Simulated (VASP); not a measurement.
# SrCuSi (P-6m2) in VASP: a series of runs

Runs on SrCuSi. Level: PBEsol. Tasks: single point.

Program: VASP 6.6.1. These are calculated values, not measurements. Logs are shortened: lines on timing, memory, paths and dates and some standing lists are left out, and cuts for length are marked.

### 1 The cell of the first run

Symmetry: P-6m2, No. 187, hexagonal system. Conventional cell: a = 3.993 Å, b = 3.993 Å, c = 4.549 Å, α = 90.00°, β = 90.00°, γ = 120.00°. Sr (site symmetry -6m2) has 6 Si at 3.24 Å and 6 Cu at 3.24 Å and 6 Sr at 3.99 Å within 4.3 Å. Si (site symmetry -6m2) has 3 Cu at 2.31 Å within 3.0 Å. Within 3.0 Å of Cu (site symmetry -6m2) lie 3 Si at 2.31 Å.

### 2 Single point, PBEsol (equal strain along all axes, cell held: -1.5 %)

Contents of INCAR:

```
ALGO     = Fast           # electronic algorithm
EDIFF    = 1E-7           # SCF threshold, eV
ENCUT    = 520            # plane-wave cutoff, eV
GGA      = PS             # functional
ISIF     = 2              # what is computed and relaxed
ISMEAR   = 0              # smearing method
LASPH    = True           # aspherical terms in the spheres
LCHARG   = False          # write CHGCAR
LREAL    = False          # projectors in reciprocal space
LWAVE    = False          # write WAVECAR
NBANDS   = 20             # bands
NELM     = 80             # most SCF steps
PREC     = Accurate       # precision mode
SIGMA    = 0.1            # smearing width, eV
```

Contents of KPOINTS:

```
k-points
0
Gamma
  12 12 10
```

Contents of POSCAR:

```
SrCuSi
1.0
    3.9927238410      0.0000000000      0.0000000000
   -1.9963619205      3.4578002766      0.0000000000
    0.0000000000      0.0000000000      4.5494879148
Sr Si Cu
1 1 1
Direct
    0.0000000000      0.0000000000      0.0000000000
    0.6666666667      0.3333333333      0.5000000000
    0.3333333333      0.6666666667      0.5000000000
```

Potentials or basis: VASP PAW PBE potentials, release 64 (Sr_sv, Si, Cu).

Started as:

```
$ cat potpaw_PBE.64/Sr_sv/POTCAR potpaw_PBE.64/Si/POTCAR potpaw_PBE.64/Cu/POTCAR > POTCAR
$ mpirun -np 1 vasp_std > vasp.out
```

OUTCAR:

```text
EDIFF = 1E-7
   ENCUT = 520
   GGA = PS
   ISIF = 2
   ISMEAR = 0
   LASPH = True
   LREAL = False
   NELM = 80
   PREC = Accurate

 ion  position               nearest neighbor table
   1  0.000  0.000  0.000-   2 3.24   3 3.24   2 3.24   3 3.24   3 3.24   3 3.24   2 3.24   2 3.24
                             2 3.24   2 3.24   3 3.24   3 3.24
   2  0.667  0.333  0.500-   3 2.31   3 2.31   3 2.31   1 3.24   1 3.24   1 3.24   1 3.24   1 3.24
                             1 3.24
   3  0.333  0.667  0.500-   2 2.31   2 2.31   2 2.31   1 3.24   1 3.24   1 3.24   1 3.24   1 3.24
                             1 3.24

  LATTYP: Found a hexagonal cell.
 ALAT       =     3.9927238410
 C/A-ratio  =     1.1394446739

  Lattice vectors:

 A1 = (   3.9927238410,   0.0000000000,   0.0000000000)
 A2 = (  -1.9963619205,   3.4578002766,   0.0000000000)
 A3 = (   0.0000000000,   0.0000000000,   4.5494879148)

Analysis of symmetry for initial positions (statically):
=====================================================================
 Subroutine PRICEL returns:
 Original cell was already a primitive cell.

 Routine SETGRP: Setting up the symmetry group for a
 hexagonal supercell.

 Subroutine GETGRP returns: Found 12 space group operations
 (whereof 12 operations were pure point group operations)
 out of a pool of 24 trial point group operations.

The static configuration has the point symmetry D_3h.

Analysis of symmetry for dynamics (positions and initial velocities):
=====================================================================
 Subroutine PRICEL returns:
 Original cell was already a primitive cell.

 Routine SETGRP: Setting up the symmetry group for a
 hexagonal supercell.

 Subroutine GETGRP returns: Found 12 space group operations
 (whereof 12 operations were pure point group operations)
 out of a pool of 24 trial point group operations.

The dynamic configuration has the point symmetry D_3h.

 Subroutine INISYM returns: Found 12 space group operations
 (whereof 12 operations are pure point group operations),
 and found     1 'primitive' translations

----------------------------------------------------------------------------------------

                                     Primitive cell

  volume of cell :      62.8104

  direct lattice vectors                    reciprocal lattice vectors
     3.992723841  0.000000000  0.000000000     0.250455589  0.144600602  0.000000000
    -1.996361921  3.457800277  0.000000000     0.000000000  0.289201203  0.000000000
     0.000000000  0.000000000  4.549487915     0.000000000  0.000000000  0.219804958

  length of vectors
     3.992723841  3.992723841  4.549487915     0.289201203  0.289201203  0.219804958

  position of ions in fractional coordinates (direct lattice)
     0.000000000  0.000000000  0.000000000
     0.666666667  0.333333333  0.500000000
     0.333333333  0.666666667  0.500000000

  ion indices of the primitive-cell ions
   primitive index   ion index
                 1           1
                 2           2
                 3           3

----------------------------------------------------------------------------------------

 KPOINTS: k-points

Automatic generation of k-mesh.
 Grid dimensions read from file:
 generate k-points for:   12   12   10

 Generating k-lattice:

  Cartesian coordinates                     Fractional coordinates (reciprocal lattice)
     0.020871299  0.012050050  0.000000000     0.083333333  0.000000000  0.000000000
     0.000000000  0.024100100  0.000000000     0.000000000  0.083333333  0.000000000
     0.000000000  0.000000000  0.021980496     0.000000000  0.000000000  0.100000000

  Length of vectors
     0.024100100  0.024100100  0.021980496

  Shift w.r.t. Gamma in fractional coordinates (k-lattice)
     0.000000000  0.000000000  0.000000000

 Subroutine IBZKPT returns following result:
 ===========================================

 Found    114 irreducible k-points:

 Following reciprocal coordinates:
            Coordinates               Weight
  0.000000  0.000000  0.000000      1.000000
  0.083333  0.000000  0.000000      6.000000
  0.166667  0.000000  0.000000      6.000000
  0.250000  0.000000  0.000000      6.000000
  0.333333 -0.000000  0.000000      6.000000
  0.416667  0.000000  0.000000      6.000000
[... 16 lines left out ...]
  0.250000  0.000000  0.100000     12.000000
  0.333333 -0.000000  0.100000     12.000000
 [... further k-points ...]
   k-points           NKPTS =    114   k-points in BZ     NKDIM =    114   number of bands    NBANDS=     20
   number of dos      NEDOS =    301   number of ions     NIONS =      3
   total plane-waves  NPLWV =  32400
   dimension x,y,z NGX =    30 NGY =   30 NGZ =   36
   dimension x,y,z NGXF=    60 NGYF=   60 NGZF=   72
   ions per type =               1   1   1
   NGX,Y,Z   is equivalent  to a cutoff of  12.49, 12.49, 13.16 a.u.
   NGXF,Y,Z  is equivalent  to a cutoff of  24.98, 24.98, 26.31 a.u.
 SYSTEM =  unknown system
   PREC   = accura    normal or accurate (medium, high low for compatibility)
   ISTART =      0    job   : 0-new  1-cont  2-samecut
   ICHARG =      2    charge: 1-file 2-atom 10-const
   ISPIN  =      1    spin polarized calculation?
   LNONCOLLINEAR =      F non collinear calculations
   LSORBIT =      F    spin-orbit coupling
   LASPH  =      T    aspherical Exc in radial PAW
   ENCUT  =  520.0 eV  38.22 Ry    6.18 a.u.   7.42  7.42  8.46*2*pi/ulx,y,z
   NELM   =     80;   NELMIN=  2; NELMDL= -5     # of ELM steps
   EDIFF  = 0.1E-06   stopping-criterion for ELM
   LREAL  =      F    real-space projection
   EDIFFG = 0.1E-05   stopping-criterion for IOM
   NSW    =      0    number of steps for IOM
   IBRION =     -1    ionic relax: 0-MD 1-quasi-New 2-CG
   NFREE  =      0    steps in history (QN), initial steepest desc. (CG)
   ISIF   =      2    stress and relaxation
   ISYM   =      2    0-nonsym 1-usesym 2-fastsym
   POTIM  = 0.5000    time-step for ionic-motion
   TEBEG  =    0.0;   TEEND  =   0.0 temperature during run
   PSTRESS=    0.0 pullay stress
   NELECT =      25.0000    total number of electrons
   NUPDOWN=      -1.0000    fix difference up-down
   EMIN   =  10.00;   EMAX   =-10.00  energy-range for DOS
   EFERMI =   0.00;   METHOD = LEGACY
   ISMEAR =     0;   SIGMA  =   0.10  broadening in eV -4-tet -1-fermi 0-gaus
   EFERMI_NEDOS =   21; number of points for ismear=-14 and -15
   IALGO  =     68    algorithm
   IMIX   =      4    mixing-type and parameters
     AMIX     =   0.40;   BMIX     =  1.00
     AMIX_MAG =   1.60;   BMIX_MAG =  1.00
  volume/ion in A,a.u.               =      20.94       141.29
  Fermi-wavevector in a.u.,A,eV,Ry     =   1.204234  2.275673 19.730895  1.450180
  Thomas-Fermi vector in A             =   2.339965
   LORBIT       =      0    0 simple, 1 ext, 2 COOP (PROOUT), +10 PAW based schemes
   GGA     = PS    functional components
   LHFCALC =     F    Hartree Fock is set to
   AEXX    =    0.0000 exact exchange contribution
   IVDW    =     0    specifies the selected vdW correction
   LEPSILON=     F    determine dielectric tensor
   LRPA    =     F    only Hartree local field effects (RPA)
 non-spin polarized calculation
 RMM-DIIS sequential band-by-band and
 Gauss-broadening in eV      SIGMA  =   0.10
  energy-cutoff  :      520.00
  volume of cell :       62.81
 maximum number of plane-waves:      1727
 NGX is ok and might be reduce to    30
   NGX = 15   NGY = 15   NGZ = 17

 number of electron      25.0000012 magnetization

 Free energy of the ion-electron system (eV)
  ---------------------------------------------------
  ext. energy  EPLUGINS =         0.00000000
  ---------------------------------------------------
  free energy    TOTEN  =       -12.89741452 eV

  energy without entropy =      -12.88855398  energy(sigma->0) =      -12.89298425

 E-fermi :   4.5448     XC(G=0): -10.1571

 val. band max:        4.5421762288   @ k =   0.3333   0.2500   0.2000
 cond. band min:       4.5499919484   @ k =   0.3333  -0.0000   0.3000
 fundamental gap:      0.0078157196
 Fermi energy:         4.5448096775

 k-point     1 :       0.0000    0.0000    0.0000
  band No.  band energies     occupation
      1     -29.9915      2.00000
      2     -12.0618      2.00000
      3     -11.9806      2.00000
      4     -11.9806      2.00000
      5      -4.4060      2.00000
      6       0.6673      2.00000
[... 12 lines left out ...]
     19       9.9877      0.00000
     20      10.8707      0.00000

 k-point     2 :       0.0833    0.0000    0.0000
  band No.  band energies     occupation
      1     -29.9897      2.00000
      2     -12.0574      2.00000
      3     -12.0076      2.00000
      4     -11.9861      2.00000
      5      -4.3177      2.00000
      6       0.6385      2.00000
[... 12 lines left out ...]
     19       9.9964      0.00000
     20      10.9841      0.00000

 k-point     3 :       0.1667    0.0000    0.0000
  band No.  band energies     occupation
      1     -29.9848      2.00000
      2     -12.0802      2.00000
      3     -12.0454      2.00000
      4     -12.0013      2.00000
      5      -4.0621      2.00000
      6       0.5563      2.00000
[... 12 lines left out ...]
     19       9.9631      0.00000
     20      11.2463      0.00000

 k-point     4 :       0.2500    0.0000    0.0000
  band No.  band energies     occupation
      1     -29.9780      2.00000
      2     -12.1763      2.00000
      3     -12.0289      2.00000
      4     -12.0219      2.00000
      5      -3.6675      2.00000
      6       0.4302      2.00000
[... 12 lines left out ...]
     19      10.1682      0.00000
     20      12.2825      0.00000

 k-point     5 :       0.3333   -0.0000    0.0000
  band No.  band energies     occupation
      1     -29.9712      2.00000
      2     -12.2692      2.00000
      3     -12.0423      2.00000
      4     -12.0124      2.00000
      5      -3.1875      2.00000
      6       0.2664      2.00000
[... 12 lines left out ...]
     19      10.4490      0.00000
     20      13.1882      0.00000

 k-point     6 :       0.4167    0.0000    0.0000
  band No.  band energies     occupation
      1     -29.9662      2.00000
      2     -12.3354      2.00000
      3     -12.0572      2.00000
      4     -12.0002      2.00000
      5      -2.7322      2.00000
      6       0.0726      2.00000
[... 12 lines left out ...]
     19      11.0198      0.00000
     20      12.4717      0.00000

 k-point     7 :       0.5000    0.0000    0.0000
  band No.  band energies     occupation
      1     -29.9644      2.00000
      2     -12.3593      2.00000
      3     -12.0626      2.00000
      4     -11.9957      2.00000
      5      -2.5230      2.00000
      6      -0.0407      2.00000
[... 12 lines left out ...]
     19      11.3007      0.00000
     20      11.8265      0.00000
[... 277 lines left out ...]
 k-point    20 :       0.0000    0.0000    0.1000
  band No.  band energies     occupation
      1     -29.9912      2.00000
      2     -12.0770      2.00000
      3     -11.9798      2.00000
      4     -11.9798      2.00000
      5      -4.3369      2.00000
      6       0.6636      2.00000
[... 12 lines left out ...]
     19      10.4286      0.00000
     20      11.0533      0.00000

 k-point    21 :       0.0833    0.0000    0.1000
  band No.  band energies     occupation
      1     -29.9894      2.00000
      2     -12.0724      2.00000
      3     -12.0065      2.00000
      4     -11.9854      2.00000
      5      -4.2517      2.00000
      6       0.6363      2.00000
[... 12 lines left out ...]
     19      10.4475      0.00000
     20      11.0247      0.00000

 k-point    22 :       0.1667    0.0000    0.1000
  band No.  band energies     occupation
      1     -29.9845      2.00000
      2     -12.0805      2.00000
      3     -12.0573      2.00000
      4     -12.0006      2.00000
      5      -4.0052      2.00000
      6       0.5586      2.00000
[... 12 lines left out ...]
     19      10.4303      0.00000
     20      10.9750      0.00000

 k-point    23 :       0.2500    0.0000    0.1000
  band No.  band energies     occupation
      1     -29.9777      2.00000
      2     -12.1746      2.00000
      3     -12.0407      2.00000
      4     -12.0211      2.00000
      5      -3.6252      2.00000
      6       0.4403      2.00000
[... 12 lines left out ...]
     19      10.6464      0.00000
     20      11.8526      0.00000

 k-point    24 :       0.3333   -0.0000    0.1000
  band No.  band energies     occupation
      1     -29.9709      2.00000
      2     -12.2667      2.00000
      3     -12.0415      2.00000
      4     -12.0229      2.00000
      5      -3.1644      2.00000
      6       0.2874      2.00000
[... 12 lines left out ...]
     19      10.6613      0.00000
     20      12.4866      0.00000

 [... further k-points ...]
[... 5 lines left out ...]
  --------------------------------------------------------------------------------------
  -------------------------------------------------------------------------------------
  Total        1.5208349      1.5208349      1.1716615      0.0000000     -0.0000000      0.0000000
  in kB       38.7936772     38.7936772     29.8869125      0.0000000     -0.0000000      0.0000000
  external PRESSURE =      35.8247557 kB  Pullay stress =       0.0000000 kB

 VOLUME and BASIS-vectors are now :
 -----------------------------------------------------------------------------
  energy-cutoff  :      520.00
  volume of cell :       62.81
      direct lattice vectors                 reciprocal lattice vectors
     3.992723841  0.000000000  0.000000000     0.250455589  0.144600602  0.000000000
    -1.996361921  3.457800277  0.000000000     0.000000000  0.289201203  0.000000000
     0.000000000  0.000000000  4.549487915     0.000000000  0.000000000  0.219804958

 POSITION                                       TOTAL-FORCE (eV/Angst)
 -----------------------------------------------------------------------------------
      0.00000      0.00000      0.00000         0.000000     -0.000000      0.000000
      1.99636      1.15260      2.27474        -0.000000     -0.000000      0.000000
     -0.00000      2.30520      2.27474         0.000000      0.000000      0.000000
 -----------------------------------------------------------------------------------
    total drift:                                0.000003     -0.000002     -0.000000

  FREE ENERGIE OF THE ION-ELECTRON SYSTEM (eV)
  ---------------------------------------------------
  free  energy   TOTEN  =       -12.8974145199 eV

  energy  without entropy=      -12.8885539774  energy(sigma->0) =      -12.89298425
```

It took 13 min on 1 thread of AMD EPYC 7R13, shared host; peak memory 0.27 GiB.

Results:

- Free energy: -12.8974 eV
- Pressure: 3.6 GPa

Stress tensor (GPa, compression positive):
```
3.88 0.00 0.00
0.00 3.88 0.00
0.00 0.00 2.99
```

Caveat: the cell differs from its parent crystal (equal strain along all axes, cell held: -1.5 %); the PAW data sets were made with another functional, which shifts forces and pressure a little.

### 3 Single point, PBEsol (equal strain along all axes, cell held: +1.5 %)

INCAR, as its differences from that of step 2:

```diff
@@ -1,3 +1,3 @@
 ALGO     = Fast           # electronic algorithm
-EDIFF    = 1E-7           # SCF threshold, eV
+EDIFF    = 1E-6           # SCF threshold, eV
 ENCUT    = 520            # plane-wave cutoff, eV
@@ -11,3 +11,3 @@
 NBANDS   = 20             # bands
-NELM     = 80             # most SCF steps
+NELM     = 100            # most SCF steps
 PREC     = Accurate       # precision mode
```

KPOINTS is that of step 2.

Contents of POSCAR:

```
SrCuSi
1.0
    4.1143296433      0.0000000000      0.0000000000
   -2.0571648217      3.5631139906      0.0000000000
    0.0000000000      0.0000000000      4.6880509985
Sr Si Cu
1 1 1
Direct
    0.0000000000      0.0000000000      0.0000000000
    0.6666666667      0.3333333333      0.5000000000
    0.3333333333      0.6666666667      0.5000000000
```

Potentials or basis: VASP PAW PBE potentials, release 64 (Sr_sv, Si, Cu).

Started as:

```
$ cat potpaw_PBE.64/Sr_sv/POTCAR potpaw_PBE.64/Si/POTCAR potpaw_PBE.64/Cu/POTCAR > POTCAR
$ mpirun -np 1 vasp_std > vasp.out
```

Wall time 12 min (1 thread of AMD EPYC 7R13, shared host); peak memory 0.29 GiB.

It converged, with:

| Item | Value |
| --- | --- |
| Free energy | -12.9114 eV |
| Pressure | -2.4 GPa |

Stress tensor (GPa, compression positive):
```
-2.56  0.00  0.00
 0.00 -2.56  0.00
 0.00  0.00 -2.04
```

Levels at points of the mesh, in eV from the Fermi level:
```csv
k point,band 9,band 10,band 11,band 12,band 13,band 14,band 15,band 16,band 17,band 18
"(0.00, 0.00, 0.00)",-2.83,-2.83,-0.50,0.93,1.24,1.24,3.24,5.10,5.10,5.16
"(0.50, 0.00, 0.00)",-2.93,-2.90,-2.85,-0.13,0.02,1.24,3.52,4.20,4.49,5.35
"(0.00, 0.00, 0.50)",-2.86,-2.86,-2.70,2.09,2.09,3.40,3.40,3.53,3.53,3.79
"(0.50, 0.00, 0.50)",-2.87,-2.86,-2.66,-0.57,-0.56,0.26,3.76,4.88,6.33,6.46
```

Caveat: the cell differs from its parent crystal (equal strain along all axes, cell held: +1.5 %); the PAW data sets were made with another functional, which shifts forces and pressure a little.

### 4 Single point, PBEsol (equal strain along all axes, cell held: +3.0 %)

Contents of INCAR:

```
  ALGO = Fast
  EDIFF = 1E-7
  ENCUT = 520
  GGA = PS
  ISIF = 2
  ISMEAR = 0
  LASPH = T
  LCHARG = F
  LREAL = F
  LWAVE = F
  NBANDS = 20
  NELM = 60
  PREC = Accurate
  SIGMA = 0.1
```

KPOINTS is that of step 3.

Contents of POSCAR:

```
SrCuSi
1.0
    4.1751325444      0.0000000000      0.0000000000
   -2.0875662722      3.6157708477      0.0000000000
    0.0000000000      0.0000000000      4.7573325404
Sr Si Cu
1 1 1
Direct
    0.0000000000      0.0000000000      0.0000000000
    0.6666666667      0.3333333333      0.5000000000
    0.3333333333      0.6666666667      0.5000000000
```

Started as:

```
$ cat potpaw_PBE.64/Sr_sv/POTCAR potpaw_PBE.64/Si/POTCAR potpaw_PBE.64/Cu/POTCAR > POTCAR
$ mpirun -np 1 vasp_std > vasp.out
```

It took 13 min on 1 thread of AMD EPYC 7R13, shared host; peak memory 0.3 GiB.

It converged, with:

```
Free energy : -12.8445 eV
Pressure    : -4.5 GPa
```

Stress tensor (GPa, compression positive):
```
-4.82  0.00  0.00
 0.00 -4.82  0.00
 0.00  0.00 -3.83
```

Levels at points of the mesh, in eV from the Fermi level:
| k point | band 10 | band 11 | band 12 | band 13 | band 14 | band 15 | band 16 | band 17 |
| --- | --- | --- | --- | --- | --- | --- | --- | --- |
| (0.00, 0.00, 0.00) | -2.73 | -0.51 | 0.91 | 1.21 | 1.21 | 3.00 | 4.94 | 4.94 |
| (0.50, 0.00, 0.00) | -2.79 | -2.75 | -0.10 | 0.00 | 1.27 | 3.43 | 3.96 | 4.39 |
| (0.00, 0.00, 0.50) | -2.75 | -2.61 | 1.99 | 1.99 | 3.36 | 3.36 | 3.47 | 3.47 |
| (0.50, 0.00, 0.50) | -2.75 | -2.57 | -0.57 | -0.52 | 0.26 | 3.60 | 4.73 | 6.11 |

Caveat: the cell differs from its parent crystal (equal strain along all axes, cell held: +3.0 %); the PAW data sets were made with another functional, which shifts forces and pressure a little.

### 5 Overview

| cell | further INCAR settings | gap on the mesh (eV) | pressure (GPa) |
| --- | --- | --- | --- |
| a = 3.993, b = 3.993, c = 4.549 Å, angles 90.0, 90.0, 120.0°, 3 atoms | ALGO = Fast; EDIFF = 1e-07; NBANDS = 20 | none | 3.6 |
| a = 4.114, b = 4.114, c = 4.688 Å, angles 90.0, 90.0, 120.0°, 3 atoms | ALGO = Fast; EDIFF = 1e-06; NBANDS = 20 | none | -2.4 |
| a = 4.175, b = 4.175, c = 4.757 Å, angles 90.0, 90.0, 120.0°, 3 atoms | ALGO = Fast; EDIFF = 1e-07; NBANDS = 20 | none | -4.5 |

Alike in all rows: task single point; level PBEsol; potentials or basis VASP PAW PBE potentials, release 64 (Sr_sv, Si, Cu); no spin polarisation; k mesh 12 × 12 × 10; cutoff (eV) 520; smearing gaussian 0.1 eV.

Caveats: the PAW data sets were made with another functional, which shifts forces and pressure a little.

Absolute energies hang on the potentials; compare differences alone.
